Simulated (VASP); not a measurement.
Write the native input for VASP 6.6.1 that does the following.

| Property | Result |
| --- | --- |
| Task | electric field gradients |
| Functional | PBE |
| Potentials or basis | VASP PAW PBE potentials, release 64 (Y_sv, Be) |
| Cutoff | 520 eV |
| k mesh | 5 × 5 × 5 |
| Occupations | fermi-dirac, width 0.05 eV |
| Spin | no spin polarisation |
| Dipole correction | no |
| Further INCAR settings | LREAL = Auto; ALGO = Fast; EDIFF = 1e-08; NBANDS = 57 |

The structure of YBe13 lies in POSCAR:

```
YBe13
1.0
    0.0000000000      5.1045379100      5.1045379100
    5.1045379100      0.0000000000      5.1045379100
    5.1045379100      5.1045379100      0.0000000000
Y Be
2 26
Direct
    0.7500000000      0.7500000000      0.7500000000
    0.2500000000      0.2500000000      0.2500000000
    0.0000000000      0.0000000000      0.0000000000
    0.5000000000      0.5000000000      0.5000000000
    0.2897114800      0.0625898500      0.7102885200
    0.7102885200      0.9374101500      0.2897114800
    0.0625898500      0.2897114800      0.9374101500
    0.9374101500      0.7102885200      0.0625898500
    0.7897114800      0.4374101500      0.2102885200
    0.2102885200      0.5625898500      0.7897114800
    0.4374101500      0.7897114800      0.5625898500
    0.5625898500      0.2102885200      0.4374101500
    0.7102885200      0.2897114800      0.0625898500
    0.2897114800      0.7102885200      0.9374101500
    0.9374101500      0.0625898500      0.2897114800
    0.0625898500      0.9374101500      0.7102885200
    0.2102885200      0.7897114800      0.4374101500
    0.7897114800      0.2102885200      0.5625898500
    0.5625898500      0.4374101500      0.7897114800
    0.4374101500      0.5625898500      0.2102885200
    0.0625898500      0.7102885200      0.2897114800
    0.9374101500      0.2897114800      0.7102885200
    0.2897114800      0.9374101500      0.0625898500
    0.7102885200      0.0625898500      0.9374101500
    0.4374101500      0.2102885200      0.7897114800
    0.5625898500      0.7897114800      0.2102885200
    0.7897114800      0.5625898500      0.4374101500
    0.2102885200      0.4374101500      0.5625898500
```

The cell comes from a database or a generator and needn't be the stable form of this composition.

One way to write it, as run:

INCAR

```
ALGO     = Fast           # electronic algorithm
EDIFF    = 1E-8           # SCF threshold, eV
ENCUT    = 520            # plane-wave cutoff, eV
GGA      = PE             # functional
ISIF     = 2              # what is computed and relaxed
ISMEAR   = -1             # smearing method
LASPH    = True           # aspherical terms in the spheres
LCHARG   = False          # write CHGCAR
LEFG     = True         
LREAL    = Auto         
LWAVE    = False          # write WAVECAR
NBANDS   = 57             # bands
NELM     = 60             # most SCF steps
PREC     = Accurate       # precision mode
SIGMA    = 0.05           # smearing width, eV
```

KPOINTS

```
k-points
0
Gamma
  5 5 5
```

Potentials or basis: VASP PAW PBE potentials, release 64 (Y_sv, Be).

Command:

```bash
$ cat potpaw_PBE.64/Y_sv/POTCAR potpaw_PBE.64/Be/POTCAR > POTCAR
$ mpirun -np 1 vasp_std > vasp.out
```

It gave:

The pressure is -0.8 GPa and the largest force is 0.038 eV/Å. The band gap on the k mesh is none (metal or under the smearing width).

It took 13 min on 1 thread of Intel(R) Xeon(R) Platinum 8488C (Sapphire Rapids) (shared host), peak memory 0.43 GiB.
